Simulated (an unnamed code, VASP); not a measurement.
# NaF in two plane-wave programs

Wanted: the spread between two codes on one cell, functional and k mesh. The cell is taken from a series of runs on this material, whose earlier steps may have relaxed, scaled, displaced or heated it; both programs get it as it stands.

Method: plane waves, with VASP 6.6.1 beside it; r2SCAN with rVV10, in the unnamed code.

## Step 1: Set-up

Symmetry: Fm-3m, No. 225, cubic system. Conventional cell: a = 4.639 Å, b = 4.639 Å, c = 4.639 Å, α = 90.00°, β = 90.00°, γ = 90.00°. Nearest to Na lie 6 F at 2.32 Å. Nearest to F lie 6 Na at 2.32 Å. Farther neighbours and most contacts between anions are not listed.

As a file:

```cif
data_structure
_symmetry_space_group_name_H-M 'P 1'
_symmetry_Int_Tables_number 1
_cell_length_a 3.2803
_cell_length_b 3.2803
_cell_length_c 3.2803
_cell_angle_alpha 60.000
_cell_angle_beta 60.000
_cell_angle_gamma 60.000
_cell_volume 24.96
loop_
_atom_site_label
_atom_site_type_symbol
_atom_site_fract_x
_atom_site_fract_y
_atom_site_fract_z
_atom_site_occupancy
Na1 Na 0.00000 0.00000 0.00000 1
F2 F 0.50000 0.50000 0.50000 1
```

## Step 2: VASP: relaxation of cell and atoms, r2SCAN with rVV10

The relaxed volume is the usual yardstick between codes: in a stiff, nearly cubic crystal its relative difference is about their pressure difference at one cell divided by the bulk modulus.

Lines of VASP's logs that name or quote its potential files are left out.

File INCAR:

```
  ALGO = Normal
  BPARAM = 11.95
  CPARAM = 0.0093
  EDIFF = 1E-6
  EDIFFG = -0.01
  ENCUT = 600
  IBRION = 2
  ISIF = 3
  ISMEAR = -1
  IVDW_NL = 2
  LASPH = True
  LCHARG = False
  LMIXTAU = True
  LREAL = False
  LUSE_VDW = True
  LWAVE = False
  METAGGA = R2SCAN
  NELM = 80
  NSW = 80
  PREC = Accurate
  SIGMA = 0.05
```

File POSCAR:

```
NaF
1.0
    0.0000000000      2.3195500000      2.3195500000
    2.3195500000      0.0000000000      2.3195500000
    2.3195500000      2.3195500000      0.0000000000
Na F
1 1
Direct
    0.0000000000      0.0000000000      0.0000000000
    0.5000000000      0.5000000000      0.5000000000
```

File KPOINTS:

```
k-points
0
Gamma
  10 10 10
```

Potentials, in the order of the species: Na_pv and F (PBE family, release 64).

Launch:

```
mpirun -np 1 vasp_std > vasp.out
```

Numbers of over 12 decimals in the logs are rounded to 6 here.

The log of the run:

```text
[banner, memory and clock lines left out]
POSCAR found type information on POSCAR NaF
 POSCAR found :  2 types and       2 ions
|                                                                             |
|                                                                             |
|     You have switched on vdW-DFT.                                           |
|     This routine was written and supplied by Jiri Klimes. We recommend      |
|     that you carefully read and cite the following publications:            |
|       J. Klimes, D.R. Bowler, A. Michelides                                 |
|          J. Phys.: Cond Matt. 22 022201 (2010)                              |
|       J. Klimes, D.R. Bowler, A. Michelides                                 |
|          Phys. Rev. B. 83, 195131 (2011)                                    |
|     and references therein.                                                 |
|                                                                             |

|                                                                             |
|                                                                             |
|     You enforced a specific xc type in the INCAR file but a different       |
|     [... a line on the potential file left out ...]
|     I HOPE YOU KNOW WHAT YOU ARE DOING!                                     |
|                                                                             |

 LDA part: xc-table for (None), standard interpolation
 POSCAR, INCAR and KPOINTS ok, starting setup
 FFT: planning ... GRIDC
 FFT: planning ... GRID_SOFT
 FFT: planning ... GRID
 WAVECAR not read
 entering main loop
N       E                     dE             d eps       ncg     rms          rms(c)
DAV:   1     0.120233520041E+03    0.12023E+03   -0.90757E+03  1052   0.174E+03
DAV:   2    -0.835316337346E+01   -0.12859E+03   -0.11863E+03  1106   0.411E+02
DAV:   3    -0.155073770369E+02   -0.71542E+01   -0.71213E+01  1205   0.959E+01
DAV:   4    -0.155894812876E+02   -0.82104E-01   -0.82088E-01  1139   0.110E+01
DAV:   5    -0.155904375291E+02   -0.95624E-03   -0.95619E-03  1208   0.121E+00    0.472E+00
DAV:   6    -0.121947503195E+02    0.33957E+01   -0.15445E+00  1307   0.178E+01    0.156E+00
DAV:   7    -0.120694585052E+02    0.12529E+00   -0.95820E-01  1034   0.136E+01    0.164E+00
DAV:   8    -0.125060607914E+02   -0.43660E+00   -0.39180E-01  1034   0.971E+00    0.620E-01
DAV:   9    -0.117740174399E+02    0.73204E+00   -0.20743E-01  1034   0.521E+00    0.951E-01
DAV:  10    -0.121162400092E+02   -0.34222E+00   -0.30019E-01  1034   0.654E+00    0.305E-01
DAV:  11    -0.121130617119E+02    0.31783E-02   -0.66622E-03  1175   0.969E-01    0.341E-01
DAV:  12    -0.120794029223E+02    0.33659E-01   -0.92537E-03  1034   0.178E+00    0.107E-01
DAV:  13    -0.120807811215E+02   -0.13782E-02   -0.11355E-03  1142   0.441E-01    0.345E-02
DAV:  14    -0.120822189556E+02   -0.14378E-02   -0.33797E-04  1034   0.308E-01    0.417E-02
DAV:  15    -0.120821061157E+02    0.11284E-03   -0.41811E-04  1034   0.271E-01    0.946E-03
DAV:  16    -0.120822751905E+02   -0.16907E-03   -0.12133E-04  1046   0.163E-01    0.121E-02
DAV:  17    -0.120822739688E+02    0.12218E-05   -0.77615E-06  1256   0.387E-02    0.346E-03
DAV:  18    -0.120822674072E+02    0.65616E-05   -0.14444E-06  1049   0.178E-02    0.269E-03
DAV:  19    -0.120822661444E+02    0.12629E-05   -0.17317E-06  1043   0.223E-02    0.583E-04
DAV:  20    -0.120822652508E+02    0.89351E-06   -0.95787E-08   544   0.455E-03
   1 F= -.12082265E+02 E0= -.12082265E+02  d E =-.120823E+02
[...]
2 F= -.12094812E+02 E0= -.12094812E+02  d E =-.125465E-01
[...]
3 F= -.12097351E+02 E0= -.12097351E+02  d E =-.150857E-01
[...]
4 F= -.12095991E+02 E0= -.12095991E+02  d E =-.137261E-01
       N       E                     dE             d eps       ncg     rms          rms(c)
DAV:   1    -0.121643244049E+02   -0.68334E-01   -0.13887E+00  1196   0.209E+01    0.199E+00
DAV:   2    -0.121021514266E+02    0.62173E-01   -0.20484E-01  1037   0.493E+00    0.570E-01
DAV:   3    -0.120987406313E+02    0.34108E-02   -0.79262E-03  1049   0.211E+00    0.273E-01
DAV:   4    -0.120938647366E+02    0.48759E-02   -0.34942E-03  1034   0.172E+00    0.468E-02
DAV:   5    -0.120975938446E+02   -0.37291E-02   -0.19528E-03  1034   0.767E-01    0.871E-03
DAV:   6    -0.120978771487E+02   -0.28330E-03   -0.88425E-05  1046   0.178E-01    0.529E-03
DAV:   7    -0.120978437832E+02    0.33365E-04   -0.24141E-05  1034   0.896E-02    0.337E-03
DAV:   8    -0.120978556692E+02   -0.11886E-04   -0.85161E-06  1037   0.421E-02    0.155E-03
DAV:   9    -0.120978406018E+02    0.15067E-04   -0.16884E-06  1040   0.245E-02    0.138E-03
DAV:  10    -0.120978435527E+02   -0.29509E-05   -0.12242E-06  1034   0.209E-02    0.195E-04
DAV:  11    -0.120978436337E+02   -0.81000E-07   -0.38166E-08   553   0.338E-03
   5 F= -.12097844E+02 E0= -.12097844E+02  d E =-.155784E-01
[... lines that VASP prints between these steps are left out, but for these:]
 ZBRENT: increasing intervall
 ZBRENT: bracketing found
 ZBRENT: interpolating
 reached required accuracy - stopping structural energy minimisation
```

OUTCAR, selected parts (step 2):

```text
 ion  position               nearest neighbor table
   1  0.000  0.000  0.000-   2 2.32   2 2.32   2 2.32   2 2.32   2 2.32   2 2.32
   2  0.500  0.500  0.500-   1 2.32   1 2.32   1 2.32   1 2.32   1 2.32   1 2.32

----------------------------------------------------------------------------------------

  volume of cell :      24.9598

  direct lattice vectors                    reciprocal lattice vectors
     0.000000000  2.319550000  2.319550000    -0.215559052  0.215559052  0.215559052
     2.319550000  0.000000000  2.319550000     0.215559052 -0.215559052  0.215559052
     2.319550000  2.319550000  0.000000000     0.215559052  0.215559052 -0.215559052

 Following reciprocal coordinates:
            Coordinates               Weight
  0.000000  0.000000  0.000000      1.000000
  0.100000  0.000000  0.000000      8.000000
  0.200000  0.000000  0.000000      8.000000
  0.300000  0.000000  0.000000      8.000000
  0.400000  0.000000  0.000000      8.000000
  0.500000  0.000000  0.000000      4.000000
  0.100000  0.100000  0.000000      6.000000
  0.200000  0.100000  0.000000     24.000000
  0.300000  0.100000  0.000000     24.000000
  0.400000  0.100000  0.000000     24.000000
  0.500000  0.100000  0.000000     24.000000
 -0.400000  0.100000  0.000000     24.000000
 -0.300000  0.100000  0.000000     24.000000
 -0.200000  0.100000  0.000000     24.000000
 -0.100000  0.100000  0.000000     12.000000
  0.200000  0.200000  0.000000      6.000000
  0.300000  0.200000  0.000000     24.000000
  0.400000  0.200000  0.000000     24.000000
  0.500000  0.200000  0.000000     24.000000
 -0.400000  0.200000  0.000000     24.000000
 -0.300000  0.200000  0.000000     24.000000
 -0.200000  0.200000  0.000000     12.000000
  0.300000  0.300000  0.000000      6.000000
  0.400000  0.300000  0.000000     24.000000
 [... further k-points ...]
   k-points           NKPTS =     47   k-points in BZ     NKDIM =     47   number of bands    NBANDS=     11
[...]
band No.  band energies     occupation
      1     -23.0117      2.00000
      2     -21.7955      2.00000
      3     -21.7922      2.00000
      4     -21.6039      2.00000
      5      -3.0864      2.00000
      6      -2.6073      2.00000
      7      -2.6062      2.00000
      8       6.1640      0.00000
      9      14.7011      0.00000
     10      18.1333      0.00000
     11      18.1705      0.00000

 k-point     9 :       0.3000    0.1000    0.0000
  band No.  band energies     occupation
      1     -23.1005      2.00000
      2     -21.8005      2.00000
      3     -21.7954      2.00000
      4     -21.4750      2.00000
      5      -3.5359      2.00000
      6      -2.7093      2.00000
      7      -2.6929      2.00000
      8       7.3126      0.00000
      9      13.3737      0.00000
     10      18.5927      0.00000
     11      18.6166      0.00000

 k-point    10 :       0.4000    0.1000    0.0000
  band No.  band energies     occupation
      1     -23.1736      2.00000
      2     -21.8026      2.00000
      3     -21.8012      2.00000
      4     -21.3630      2.00000
      5      -3.9096      2.00000
      6      -2.8103      2.00000
      7      -2.7684      2.00000
      8       8.5756      0.00000
      9      12.2667      0.00000
     10      18.6177      0.00000
     11      19.0707      0.00000

 k-point    11 :       0.5000    0.1000    0.0000
  band No.  band energies     occupation
      1     -23.2117      2.00000
      2     -21.8075      2.00000
      3     -21.8011      2.00000
      4     -21.3022      2.00000
      5      -4.0998      2.00000
      6      -2.8722      2.00000
      7      -2.8050      2.00000
      8       9.5614      0.00000
      9      11.4568      0.00000
     10      18.3999      0.00000
     11      19.4029      0.00000

 [... further k-points ...]

------------------------ aborting loop because EDIFF is reached ----------------------------------------

  FORCE on cell =-STRESS in cart. coord.  units (eV):
  Direction    XX          YY          ZZ          XY          YZ          ZX
  --------------------------------------------------------------------------------------
  augment    63.70429    63.70429    63.70429     0.00009     0.00009     0.00009
  -------------------------------------------------------------------------------------
  Total        0.0022778      0.0022778      0.0022778     -0.0000000      0.0000000      0.0000000
  in kB        0.1551279      0.1551279      0.1551279     -0.0000000      0.0000000      0.0000000
  external PRESSURE =       0.1551279 kB  Pullay stress =       0.0000000 kB

 VOLUME and BASIS-vectors are now :
 -----------------------------------------------------------------------------
  energy-cutoff  :      600.00
  volume of cell :       23.53
      direct lattice vectors                 reciprocal lattice vectors
     0.000000000  2.274243810  2.274243810    -0.219853297  0.219853297  0.219853297
     2.274243810  0.000000000  2.274243810     0.219853297 -0.219853297  0.219853297
     2.274243810  2.274243810 -0.000000000     0.219853297  0.219853297 -0.219853297

 POSITION                                       TOTAL-FORCE (eV/Angst)
 -----------------------------------------------------------------------------------
      0.00000      0.00000      0.00000        -0.000000      0.000000      0.000000
      2.27424      2.27424      2.27424         0.000000     -0.000000     -0.000000
 -----------------------------------------------------------------------------------
    total drift:                                0.000000      0.000000      0.000000

  FREE ENERGIE OF THE ION-ELECTRON SYSTEM (eV)
  ---------------------------------------------------
  free  energy   TOTEN  =       -12.0978436337 eV

  energy  without entropy=      -12.0978436336  energy(sigma->0) =      -12.09784363

 reached required accuracy - stopping structural energy minimisation

[... 13 further parts left out ...]
```

[end of part 1 of 2]

[Lines on the potential files, build, host, timing and source positions are cut from VASP's logs without a mark.]

[Logs are printed without paths, hosts, clocks, repeated set-up lines and the standing remarks that a program may print on its own settings, such as how far it seeks lower states.]

[Hosts, paths, dates, database ids (printed as entryN), source tags and the programs' standing remarks are cut or masked in the printed files.]

[VASP runs that did not converge can be left out without a line of their own.]
